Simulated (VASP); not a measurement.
# LiHPd (P4/mmm) in VASP: a series of runs

The runs below take LiHPd through single point, with PBE.

Program: VASP 6.6.1. These are calculated values, not measurements. Logs are shortened: lines on timing, memory, paths and dates and some standing lists are left out, and cuts for length are marked.

### Step 1. The structure

The structure is tetragonal, space group P4/mmm (No. 123). Conventional cell: a = 2.779 Å, b = 2.779 Å, c = 3.904 Å, α = 90.00°, β = 90.00°, γ = 90.00°. Li (site symmetry 4/mmm) is surrounded by 2 H at 1.95 Å. H (site symmetry 4/mmm) has 2 Li at 1.95 Å and 4 Pd at 1.97 Å as nearest neighbours. Around Pd (site symmetry 4/mmm) lie 4 H at 1.97 Å.

The cell comes from a database or a generator and needn't be the stable form of this composition.

### Step 2. Single point, PBE

Contents of INCAR:

```
SYSTEM = LiHPd
PREC = Accurate ; ENCUT = 520
EDIFF = 1E-7 ; ISMEAR = 0
SIGMA = 0.1 ; LREAL = .FALSE.
LASPH = .TRUE. ; NELM = 100
ALGO = Fast ; ISIF = 2
LWAVE = .FALSE. ; LCHARG = .FALSE.
GGA = PE ; NBANDS = 14
```

Contents of KPOINTS:

```
regular mesh
0
G
  16 16 12
  0 0 0
```

Contents of POSCAR:

```
LiHPd
1.0
    2.7794667000      0.0000000000      0.0000000000
    0.0000000000      2.7794667000      0.0000000000
    0.0000000000      0.0000000000      3.9043154300
Li H Pd
1 1 1
Direct
    0.5000000000      0.5000000000      0.5000000000
    0.5000000000      0.5000000000      0.0000000000
    0.0000000000      0.0000000000      0.0000000000
```

Potentials or basis: VASP PAW PBE potentials, release 64 (Li_sv, H, Pd).

Command:

```
> cat potpaw_PBE.64/Li_sv/POTCAR potpaw_PBE.64/H/POTCAR potpaw_PBE.64/Pd/POTCAR > POTCAR
> mpirun -np 1 vasp_std > vasp.out
```

OUTCAR:

```text
SYSTEM = LiHPd
   PREC = Accurate
   ENCUT = 520
   EDIFF = 1E-7
   ISMEAR = 0
   LREAL = .FALSE.
   LASPH = .TRUE.
   NELM = 100
   ISIF = 2
   GGA = PE

 ion  position               nearest neighbor table
   1  0.500  0.500  0.500-   3 2.77   3 2.77   3 2.77   3 2.77   3 2.77   3 2.77   3 2.77   3 2.77

   2  0.500  0.500  0.000-   3 1.97   3 1.97   3 1.97   3 1.97
   3  0.000  0.000  0.000-   2 1.97   2 1.97   2 1.97   2 1.97   1 2.77   1 2.77   1 2.77   1 2.77
                             1 2.77   1 2.77   1 2.77   1 2.77

  LATTYP: Found a simple tetragonal cell.
 ALAT       =     2.7794667000
 C/A-ratio  =     1.4046994807

  Lattice vectors:

 A1 = (   2.7794667000,   0.0000000000,   0.0000000000)
 A2 = (   0.0000000000,   2.7794667000,   0.0000000000)
 A3 = (   0.0000000000,   0.0000000000,   3.9043154300)

Analysis of symmetry for initial positions (statically):
=====================================================================
 Subroutine PRICEL returns:
 Original cell was already a primitive cell.

 Routine SETGRP: Setting up the symmetry group for a
 simple tetragonal supercell.

 Subroutine GETGRP returns: Found 16 space group operations
 (whereof 16 operations were pure point group operations)
 out of a pool of 16 trial point group operations.

The static configuration has the point symmetry D_4h.

Analysis of symmetry for dynamics (positions and initial velocities):
=====================================================================
 Subroutine PRICEL returns:
 Original cell was already a primitive cell.

 Routine SETGRP: Setting up the symmetry group for a
 simple tetragonal supercell.

 Subroutine GETGRP returns: Found 16 space group operations
 (whereof 16 operations were pure point group operations)
 out of a pool of 16 trial point group operations.

The dynamic configuration has the point symmetry D_4h.

 Subroutine INISYM returns: Found 16 space group operations
 (whereof 16 operations are pure point group operations),
 and found     1 'primitive' translations

----------------------------------------------------------------------------------------

                                     Primitive cell

  volume of cell :      30.1625

  direct lattice vectors                    reciprocal lattice vectors
     2.779466700  0.000000000  0.000000000     0.359781249  0.000000000  0.000000000
     0.000000000  2.779466700  0.000000000     0.000000000  0.359781249  0.000000000
     0.000000000  0.000000000  3.904315430     0.000000000  0.000000000  0.256126847

  length of vectors
     2.779466700  2.779466700  3.904315430     0.359781249  0.359781249  0.256126847

  position of ions in fractional coordinates (direct lattice)
     0.500000000  0.500000000  0.500000000
[... 98 lines left out ...]
   IMIX   =      4    mixing-type and parameters
     AMIX     =   0.40;   BMIX     =  1.00
     AMIX_MAG =   1.60;   BMIX_MAG =  1.00
  volume/ion in A,a.u.               =      10.05        67.85
  Fermi-wavevector in a.u.,A,eV,Ry     =   1.267540  2.395303 21.859893  1.606657
  Thomas-Fermi vector in A             =   2.400682
   LORBIT       =      0    0 simple, 1 ext, 2 COOP (PROOUT), +10 PAW based schemes
   GGA     = PE    functional components
   LHFCALC =     F    Hartree Fock is set to
   AEXX    =    0.0000 exact exchange contribution
   IVDW    =     0    specifies the selected vdW correction
   LEPSILON=     F    determine dielectric tensor
   LRPA    =     F    only Hartree local field effects (RPA)
 non-spin polarized calculation
 RMM-DIIS sequential band-by-band and
 Gauss-broadening in eV      SIGMA  =   0.10
  energy-cutoff  :      520.00
  volume of cell :       30.16
 maximum number of plane-waves:       830
 NGX is ok and might be reduce to    24
   NGX = 11   NGY = 11   NGZ = 15

 number of electron      14.0000009 magnetization

 Free energy of the ion-electron system (eV)
  ---------------------------------------------------
  ext. energy  EPLUGINS =         0.00000000
  ---------------------------------------------------
  free energy    TOTEN  =       -11.72111827 eV

  energy without entropy =      -11.71872279  energy(sigma->0) =      -11.71992053

 E-fermi :   6.4358     XC(G=0): -10.8839

 val. band max:        6.4275786992   @ k =   0.4375   0.3750   0.0000
 cond. band min:       6.4498562288   @ k =   0.4375   0.0625   0.5000
 fundamental gap:      0.0222775296
 Fermi energy:         6.4358466450

 k-point     1 :       0.0000    0.0000    0.0000
  band No.  band energies     occupation
      1     -39.5712      2.00000
      2      -2.9156      2.00000
      3       1.5236      2.00000
      4       2.0736      2.00000
      5       4.3485      2.00000
      6       4.3485      2.00000
      7       4.7581      2.00000
      8       7.8200      0.00000
      9      11.8195      0.00000
     10      16.6100      0.00000
     11      16.6100      0.00000
     12      20.9527      0.00000
     13      21.6058      0.00000
     14      25.2282      0.00000
[... 377 lines left out ...]
      1     -39.5496      2.00000
      2       0.2400      2.00000
      3       1.9415      2.00000
      4       2.3040      2.00000
      5       2.8879      2.00000
      6       4.2481      2.00000
      7       4.2509      2.00000
      8       7.4840      0.00000
      9      12.6207      0.00000
     10      14.8550      0.00000
     11      14.9454      0.00000
     12      17.2233      0.00000
     13      20.4687      0.00000
     14      20.9829      0.00000

 [... further k-points ...]

------------------------ aborting loop because EDIFF is reached ----------------------------------------

  FORCE on cell =-STRESS in cart. coord.  units (eV):
  Direction    XX          YY          ZZ          XY          YZ          ZX
  --------------------------------------------------------------------------------------
  -------------------------------------------------------------------------------------
  Total        0.4099573      0.4099573      0.3535635      0.0000000     -0.0000000      0.0000000
  in kB       21.7761613     21.7761613     18.7806306      0.0000000     -0.0000000      0.0000000
  external PRESSURE =      20.7776511 kB  Pullay stress =       0.0000000 kB

 VOLUME and BASIS-vectors are now :
 -----------------------------------------------------------------------------
  energy-cutoff  :      520.00
  volume of cell :       30.16
      direct lattice vectors                 reciprocal lattice vectors
     2.779466700  0.000000000  0.000000000     0.359781249  0.000000000  0.000000000
     0.000000000  2.779466700  0.000000000     0.000000000  0.359781249  0.000000000
     0.000000000  0.000000000  3.904315430     0.000000000  0.000000000  0.256126847

 POSITION                                       TOTAL-FORCE (eV/Angst)
 -----------------------------------------------------------------------------------
      1.38973      1.38973      1.95216         0.000000      0.000000      0.000000
      1.38973      1.38973      0.00000         0.000000      0.000000      0.000000
      0.00000      0.00000      0.00000         0.000000      0.000000      0.000000
 -----------------------------------------------------------------------------------
    total drift:                                0.000000      0.000000      0.000000

  FREE ENERGIE OF THE ION-ELECTRON SYSTEM (eV)
  ---------------------------------------------------
  free  energy   TOTEN  =       -11.7211182669 eV

  energy  without entropy=      -11.7187227933  energy(sigma->0) =      -11.71992053
```

OSZICAR:

```text
N       E                     dE             d eps       ncg     rms          rms(c)
DAV:   1     0.629152623932E+02    0.62915E+02   -0.64363E+03  8820   0.992E+02
DAV:   2    -0.819249854639E+01   -0.71108E+02   -0.66101E+02 10914   0.218E+02
DAV:   3    -0.122561153025E+02   -0.40636E+01   -0.40178E+01 15510   0.400E+01
DAV:   4    -0.123237014810E+02   -0.67586E-01   -0.67529E-01 10296   0.533E+00
[... 11 lines left out ...]
RMM:  16    -0.117211184933E+02   -0.49831E-06   -0.41330E-06 10112   0.804E-03    0.407E-03
RMM:  17    -0.117211187520E+02   -0.25863E-06   -0.17286E-06  9283   0.505E-03    0.457E-03
RMM:  18    -0.117211180404E+02    0.71157E-06   -0.78010E-07 10433   0.441E-03    0.547E-04
RMM:  19    -0.117211182354E+02   -0.19502E-06   -0.31889E-07  8037   0.245E-03    0.687E-04
RMM:  20    -0.117211182669E+02   -0.31535E-07   -0.11941E-07  6289   0.159E-03
   1 F= -.11721118E+02 E0= -.11719921E+02  d E =-.239547E-02
```

It took 95 s on 1 thread of Intel Xeon Platinum 8488C (Sapphire Rapids), shared host; peak memory 0.26 GiB.

What came out:

```
Free energy            : -11.7211 eV
Band gap on the k mesh : none (metal or under the smearing width)
```

Levels at points of the mesh, in eV from the Fermi level:
```
           k point  band 5  band 6  band 7  band 8  band 9  band 10
(0.00, 0.00, 0.00)   -2.09   -2.09   -1.68    1.38    5.38    10.17
(0.50, 0.00, 0.00)   -3.68   -3.05   -1.90    1.01    6.43     7.77
(0.50, 0.50, 0.00)   -2.69   -0.62    1.52    1.52    4.51     6.30
(0.00, 0.00, 0.50)   -2.44   -2.22   -2.22   -1.67   10.08    12.89
(0.50, 0.00, 0.50)   -3.03   -2.06   -1.98   -0.15    3.20     6.74
(0.50, 0.50, 0.50)   -1.94   -0.62    4.29    4.29    4.29     5.86
```

Caveat: the cutoff is under 1.25 times the usual one of these potentials, so pressure, stress and relaxed cells hold a basis-set (Pulay) error.

### Step 3. Single point, PBE

Contents of INCAR:

```
SYSTEM = LiHPd
PREC     = Accurate       ! precision mode
ENCUT    = 520            ! plane-wave cutoff, eV
EDIFF    = 1E-6           ! SCF threshold, eV
ISMEAR   = 0              ! smearing method
SIGMA    = 0.05           ! smearing width, eV
LREAL    = .False.        ! projectors in reciprocal space
LASPH    = .True.         ! aspherical terms in the spheres
NELM     = 100            ! most SCF steps
ALGO     = Normal         ! electronic algorithm
ISIF     = 2              ! what is computed and relaxed
LWAVE    = .False.        ! write WAVECAR
LCHARG   = .True.         ! write CHGCAR
GGA      = PE             ! functional
LELF     = .True.         ! ELF
LVHAR    = .True.       
NBANDS   = 14             ! bands
```

Contents of KPOINTS:

```
Automatic mesh
0
Gamma
  8 8 6
  0 0 0
```

POSCAR is that of step 2.

Potentials or basis: VASP PAW PBE potentials, release 64 (Li_sv, H, Pd).

Command:

```
> cat potpaw_PBE.64/Li_sv/POTCAR potpaw_PBE.64/H/POTCAR potpaw_PBE.64/Pd/POTCAR > POTCAR
> mpirun -np 1 vasp_std > vasp.out
```

Wall time 17 s (1 thread of Intel Xeon Platinum 8259CL at 2.50GHz (Skylake/Cascade Lake), shared host); peak memory 0.16 GiB.

The run converged. Its results:

| Quantity | Value |
| --- | --- |
| Free energy | -11.7216 eV |
| Band gap on the k mesh | none (metal or under the smearing width) |

Levels at points of the mesh, in eV from the Fermi level:
```
           k point  band 5  band 6  band 7  band 8  band 9  band 10
(0.00, 0.00, 0.00)   -1.99   -1.99   -1.56    1.49    5.49    10.28
(0.50, 0.00, 0.00)   -3.59   -2.94   -1.80    1.11    6.53     7.87
(0.50, 0.50, 0.00)   -2.60   -0.50    1.63    1.63    4.63     6.40
(0.00, 0.00, 0.50)   -2.35   -2.12   -2.12   -1.56   10.20    13.00
(0.50, 0.00, 0.50)   -2.91   -1.96   -1.88   -0.05    3.31     6.84
(0.50, 0.50, 0.50)   -1.85   -0.50    4.40    4.40    4.41     5.95
```

Caveat: the cutoff is under 1.25 times the usual one of these potentials, so pressure, stress and relaxed cells hold a basis-set (Pulay) error.
